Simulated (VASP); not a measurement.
# Au (Fm-3m) in VASP: single point with LDA

Aim: the single point of Au with LDA.

All numbers are computed with VASP 6.6.1; they aren't measurements. Logs are shortened: lines on timing, memory, paths and dates and some standing lists are left out, and cuts for length are marked.

## (1) Starting point

It takes space group Fm-3m (No. 225, cubic). The conventional cell has a = 4.007 Å, b = 4.007 Å, c = 4.007 Å, α = 90.00°, β = 90.00°, γ = 90.00°. Au (site symmetry m-3m) is surrounded by 12 Au at 2.83 Å.

## (2) Single point, LDA

INCAR

```
  PREC = Accurate
  ENCUT = 520
  EDIFF = 1E-6
  ISMEAR = 1
  SIGMA = 0.2
  LREAL = F
  LASPH = T
  NELM = 60
  ALGO = Normal
  ISIF = 2
  LWAVE = F
  LCHARG = F
  NBANDS = 12
```

KPOINTS

```
regular mesh
0
Gamma
  20 20 20
```

POSCAR

```
Au
1.0
    0.0000000000      2.0036029033      2.0036029033
    2.0036029033      0.0000000000      2.0036029033
    2.0036029033      2.0036029033      0.0000000000
Au
1
Direct
    0.0000000000      0.0000000000      0.0000000000
```

Potentials or basis: VASP PAW LDA potentials, release 64 (Au).

Run with:

```sh
cat potpaw_LDA.64/Au/POTCAR > POTCAR
mpirun -np 1 vasp_std > vasp.out
```

OUTCAR:

```text
PREC = Accurate
   ENCUT = 520
   EDIFF = 1E-6
   ISMEAR = 1
   LREAL = F
   LASPH = T
   NELM = 60
   ISIF = 2

 ion  position               nearest neighbor table
   1  0.000  0.000  0.000-

  LATTYP: Found a face centered cubic cell.
 ALAT       =     4.0072058066

  Lattice vectors:

 A1 = (   0.0000000000,   2.0036029033,   2.0036029033)
 A2 = (   2.0036029033,   0.0000000000,   2.0036029033)
 A3 = (   2.0036029033,   2.0036029033,   0.0000000000)

Analysis of symmetry for initial positions (statically):
=====================================================================
 Subroutine PRICEL returns:
 Original cell was already a primitive cell.

 Routine SETGRP: Setting up the symmetry group for a
 face centered cubic supercell.

 Subroutine GETGRP returns: Found 48 space group operations
 (whereof 48 operations were pure point group operations)
 out of a pool of 48 trial point group operations.

The static configuration has the point symmetry O_h .

Analysis of symmetry for dynamics (positions and initial velocities):
=====================================================================
 Subroutine PRICEL returns:
 Original cell was already a primitive cell.

 Routine SETGRP: Setting up the symmetry group for a
 face centered cubic supercell.

 Subroutine GETGRP returns: Found 48 space group operations
 (whereof 48 operations were pure point group operations)
 out of a pool of 48 trial point group operations.

The dynamic configuration has the point symmetry O_h .

 Subroutine INISYM returns: Found 48 space group operations
 (whereof 48 operations are pure point group operations),
 and found     1 'primitive' translations

----------------------------------------------------------------------------------------

                                     Primitive cell

  volume of cell :      16.0866

  direct lattice vectors                    reciprocal lattice vectors
     0.000000000  2.003602903  2.003602903    -0.249550447  0.249550447  0.249550447
     2.003602903  0.000000000  2.003602903     0.249550447 -0.249550447  0.249550447
     2.003602903  2.003602903  0.000000000     0.249550447  0.249550447 -0.249550447

  length of vectors
     2.833522399  2.833522399  2.833522399     0.432234053  0.432234053  0.432234053

  position of ions in fractional coordinates (direct lattice)
     0.000000000  0.000000000  0.000000000

  ion indices of the primitive-cell ions
   primitive index   ion index
                 1           1

----------------------------------------------------------------------------------------

 KPOINTS: regular mesh

Automatic generation of k-mesh.
 Grid dimensions read from file:
 generate k-points for:   20   20   20

 Generating k-lattice:

  Cartesian coordinates                     Fractional coordinates (reciprocal lattice)
    -0.012477522  0.012477522  0.012477522     0.050000000  0.000000000  0.000000000
     0.012477522 -0.012477522  0.012477522     0.000000000  0.050000000  0.000000000
     0.012477522  0.012477522 -0.012477522     0.000000000  0.000000000  0.050000000

  Length of vectors
     0.021611703  0.021611703  0.021611703

  Shift w.r.t. Gamma in fractional coordinates (k-lattice)
     0.000000000  0.000000000  0.000000000

 Subroutine IBZKPT returns following result:
 ===========================================

 Found    256 irreducible k-points:

 Following reciprocal coordinates:
            Coordinates               Weight
  0.000000  0.000000  0.000000      1.000000
  0.050000  0.000000  0.000000      8.000000
  0.100000  0.000000  0.000000      8.000000
  0.150000  0.000000  0.000000      8.000000
  0.200000  0.000000  0.000000      8.000000
  0.250000  0.000000  0.000000      8.000000
[... 16 lines left out ...]
 -0.400000  0.050000  0.000000     24.000000
 -0.350000  0.050000  0.000000     24.000000
 [... further k-points ...]
   k-points           NKPTS =    256   k-points in BZ     NKDIM =    256   number of bands    NBANDS=     12
   number of dos      NEDOS =    301   number of ions     NIONS =      1
   total plane-waves  NPLWV =  13824
   dimension x,y,z NGX =    24 NGY =   24 NGZ =   24
   dimension x,y,z NGXF=    48 NGYF=   48 NGZF=   48
   ions per type =               1
   NGX,Y,Z   is equivalent  to a cutoff of  14.08, 14.08, 14.08 a.u.
   NGXF,Y,Z  is equivalent  to a cutoff of  28.16, 28.16, 28.16 a.u.
 SYSTEM =  unknown system
   PREC   = accura    normal or accurate (medium, high low for compatibility)
   ISTART =      0    job   : 0-new  1-cont  2-samecut
   ICHARG =      2    charge: 1-file 2-atom 10-const
   ISPIN  =      1    spin polarized calculation?
   LNONCOLLINEAR =      F non collinear calculations
   LSORBIT =      F    spin-orbit coupling
   LASPH  =      T    aspherical Exc in radial PAW
   ENCUT  =  520.0 eV  38.22 Ry    6.18 a.u.   5.27  5.27  5.27*2*pi/ulx,y,z
   NELM   =     60;   NELMIN=  2; NELMDL= -5     # of ELM steps
   EDIFF  = 0.1E-05   stopping-criterion for ELM
   LREAL  =      F    real-space projection
   EDIFFG = 0.1E-04   stopping-criterion for IOM
   NSW    =      0    number of steps for IOM
   IBRION =     -1    ionic relax: 0-MD 1-quasi-New 2-CG
   NFREE  =      0    steps in history (QN), initial steepest desc. (CG)
   ISIF   =      2    stress and relaxation
   ISYM   =      2    0-nonsym 1-usesym 2-fastsym
   POTIM  = 0.5000    time-step for ionic-motion
   TEBEG  =    0.0;   TEEND  =   0.0 temperature during run
   PSTRESS=    0.0 pullay stress
   NELECT =      11.0000    total number of electrons
   NUPDOWN=      -1.0000    fix difference up-down
   EMIN   =  10.00;   EMAX   =-10.00  energy-range for DOS
   EFERMI =   0.00;   METHOD = LEGACY
   ISMEAR =     1;   SIGMA  =   0.20  broadening in eV -4-tet -1-fermi 0-gaus
   EFERMI_NEDOS =   21; number of points for ismear=-14 and -15
   IALGO  =     38    algorithm
   IMIX   =      4    mixing-type and parameters
     AMIX     =   0.40;   BMIX     =  1.00
     AMIX_MAG =   1.60;   BMIX_MAG =  1.00
  volume/ion in A,a.u.               =      16.09       108.56
  Fermi-wavevector in a.u.,A,eV,Ry     =   1.442284  2.725521 28.302604  2.080183
  Thomas-Fermi vector in A             =   2.560821
   LORBIT       =      0    0 simple, 1 ext, 2 COOP (PROOUT), +10 PAW based schemes
   GGA     = CA    functional components
   LHFCALC =     F    Hartree Fock is set to
   AEXX    =    0.0000 exact exchange contribution
   IVDW    =     0    specifies the selected vdW correction
   LEPSILON=     F    determine dielectric tensor
   LRPA    =     F    only Hartree local field effects (RPA)
 non-spin polarized calculation
 Methfessel and Paxton  Order N= 1 SIGMA  =   0.20
  energy-cutoff  :      520.00
  volume of cell :       16.09
 maximum number of plane-waves:       445
 NGX is ok and might be reduce to    24
   NGX = 11   NGY = 11   NGZ = 11

 number of electron      11.0000001 magnetization

 Free energy of the ion-electron system (eV)
  ---------------------------------------------------
  ext. energy  EPLUGINS =         0.00000000
  ---------------------------------------------------
  free energy    TOTEN  =        -4.43366088 eV

  energy without entropy =       -4.43359532  energy(sigma->0) =       -4.43363903

 E-fermi :  10.2752     XC(G=0): -13.3191

 val. band max:       10.2652001244   @ k =   0.5000   0.1000   0.0000
 cond. band min:      10.3034698454   @ k =  -0.4500   0.1000   0.0500
 fundamental gap:      0.0382697210
 Fermi energy:        10.2751520272

 k-point     1 :       0.0000    0.0000    0.0000
  band No.  band energies     occupation
      1      -0.2479      2.00000
      2       5.2581      2.00000
      3       5.2581      2.00000
      4       5.2581      2.00000
      5       6.9601      2.00000
      6       6.9601      2.00000
      7      24.6800      0.00000
      8      28.9698      0.00000
      9      28.9698      0.00000
     10      28.9698      0.00000
     11      34.1892      0.00000
     12      39.4501      0.00000

 k-point     2 :       0.0500    0.0000    0.0000
  band No.  band energies     occupation
      1      -0.1555      2.00000
      2       5.2249      2.00000
      3       5.2916      2.00000
      4       5.2916      2.00000
      5       6.9437      2.00000
      6       6.9437      2.00000
      7      24.8015      0.00000
      8      28.3930      0.00000
      9      29.0910      0.00000
     10      29.0910      0.00000
     11      34.7391      0.00000
     12      38.1374      0.00000

 k-point     3 :       0.1000    0.0000    0.0000
  band No.  band energies     occupation
      1       0.1156      2.00000
      2       5.1379      2.00000
      3       5.3821      2.00000
      4       5.3821      2.00000
      5       6.9066      2.00000
      6       6.9066      2.00000
      7      25.1213      0.00000
      8      27.1200      0.00000
      9      29.4412      0.00000
     10      29.4412      0.00000
     11      35.0445      0.00000
     12      37.3318      0.00000

 k-point     4 :       0.1500    0.0000    0.0000
  band No.  band energies     occupation
      1       0.5440      2.00000
      2       5.0342      2.00000
      3       5.4952      2.00000
      4       5.4952      2.00000
      5       6.8875      2.00000
      6       6.8875      2.00000
      7      25.2086      0.00000
      8      25.9034      0.00000
      9      29.9742      0.00000
     10      29.9742      0.00000
     11      33.6791      0.00000
     12      36.0992      0.00000

 k-point     5 :       0.2000    0.0000    0.0000
  band No.  band energies     occupation
      1       1.0822      2.00000
      2       4.9811      2.00000
      3       5.5724      2.00000
      4       5.5724      2.00000
      5       6.9479      2.00000
      6       6.9479      2.00000
      7      23.6836      0.00000
      8      26.0042      0.00000
      9      30.5701      0.00000
     10      30.5701      0.00000
     11      32.5985      0.00000
     12      34.6632      0.00000
[... 228 lines left out ...]
      1       2.4591      2.00000
      2       5.1704      2.00000
      3       5.2774      2.00000
      4       7.7161      2.00000
      5       8.2997      2.00000
      6       9.5629      2.00001
      7      13.7464     -0.00000
      8      24.2561      0.00000
      9      27.4736      0.00000
     10      27.5631      0.00000
     11      36.0395      0.00000
     12      36.1990      0.00000

 k-point    22 :      -0.4500    0.0500    0.0000
  band No.  band energies     occupation
      1       2.4604      2.00000
      2       5.1852      2.00000
      3       5.2771      2.00000
      4       7.7001      2.00000
      5       8.2051      2.00000
      6       9.4173      2.00000
      7      14.0070     -0.00000
      8      24.2843      0.00000
      9      27.3054      0.00000
     10      27.8697      0.00000
     11      35.8999      0.00000
     12      36.1283      0.00000

 k-point    23 :      -0.4000    0.0500    0.0000
  band No.  band energies     occupation
      1       2.4582      2.00000
      2       5.2430      2.00000
      3       5.3201      2.00000
      4       7.2346      2.00000
      5       7.9814      2.00000
      6       8.7560      2.00000
      7      15.4041      0.00000
      8      24.4908      0.00000
      9      27.4902      0.00000
     10      28.5485      0.00000
     11      35.1666      0.00000
     12      35.8252      0.00000

 k-point    24 :      -0.3500    0.0500    0.0000
  band No.  band energies     occupation
      1       2.4140      2.00000
      2       5.3324      2.00000
      3       5.4005      2.00000
      4       6.3986      2.00000
      5       7.6677      2.00000
      6       8.2495      2.00000
      7      17.2323      0.00000
      8      24.8603      0.00000
      9      27.9713      0.00000
     10      29.5628      0.00000
     11      34.0599      0.00000
     12      35.1498      0.00000

 [... further k-points ...]

------------------------ aborting loop because EDIFF is reached ----------------------------------------

  FORCE on cell =-STRESS in cart. coord.  units (eV):
  Direction    XX          YY          ZZ          XY          YZ          ZX
  --------------------------------------------------------------------------------------
  -------------------------------------------------------------------------------------
  Total        0.7012205      0.7012205      0.7012205      0.0000000      0.0000000      0.0000000
  in kB       69.8393570     69.8393570     69.8393570      0.0000000      0.0000000      0.0000000
  external PRESSURE =      69.8393570 kB  Pullay stress =       0.0000000 kB

 VOLUME and BASIS-vectors are now :
 -----------------------------------------------------------------------------
  energy-cutoff  :      520.00
  volume of cell :       16.09
      direct lattice vectors                 reciprocal lattice vectors
     0.000000000  2.003602903  2.003602903    -0.249550447  0.249550447  0.249550447
     2.003602903  0.000000000  2.003602903     0.249550447 -0.249550447  0.249550447
     2.003602903  2.003602903  0.000000000     0.249550447  0.249550447 -0.249550447

 POSITION                                       TOTAL-FORCE (eV/Angst)
 -----------------------------------------------------------------------------------
      0.00000      0.00000      0.00000         0.000000      0.000000      0.000000
 -----------------------------------------------------------------------------------
    total drift:                               -0.000000      0.000000      0.000000

  FREE ENERGIE OF THE ION-ELECTRON SYSTEM (eV)
  ---------------------------------------------------
  free  energy   TOTEN  =        -4.4336608841 eV

  energy  without entropy=       -4.4335953218  energy(sigma->0) =       -4.43363903
```

Run time: 22 s. Hardware: 1 thread of Intel Xeon Platinum 8559C (Emerald Rapids), shared host; peak memory 0.16 GiB.

Results:

```
Free energy            : -4.4337 eV
Pressure               : 7.0 GPa
Band gap on the k mesh : none (metal or under the smearing width)
```

Spin-orbit coupling is left out, which matters for the levels of Au.
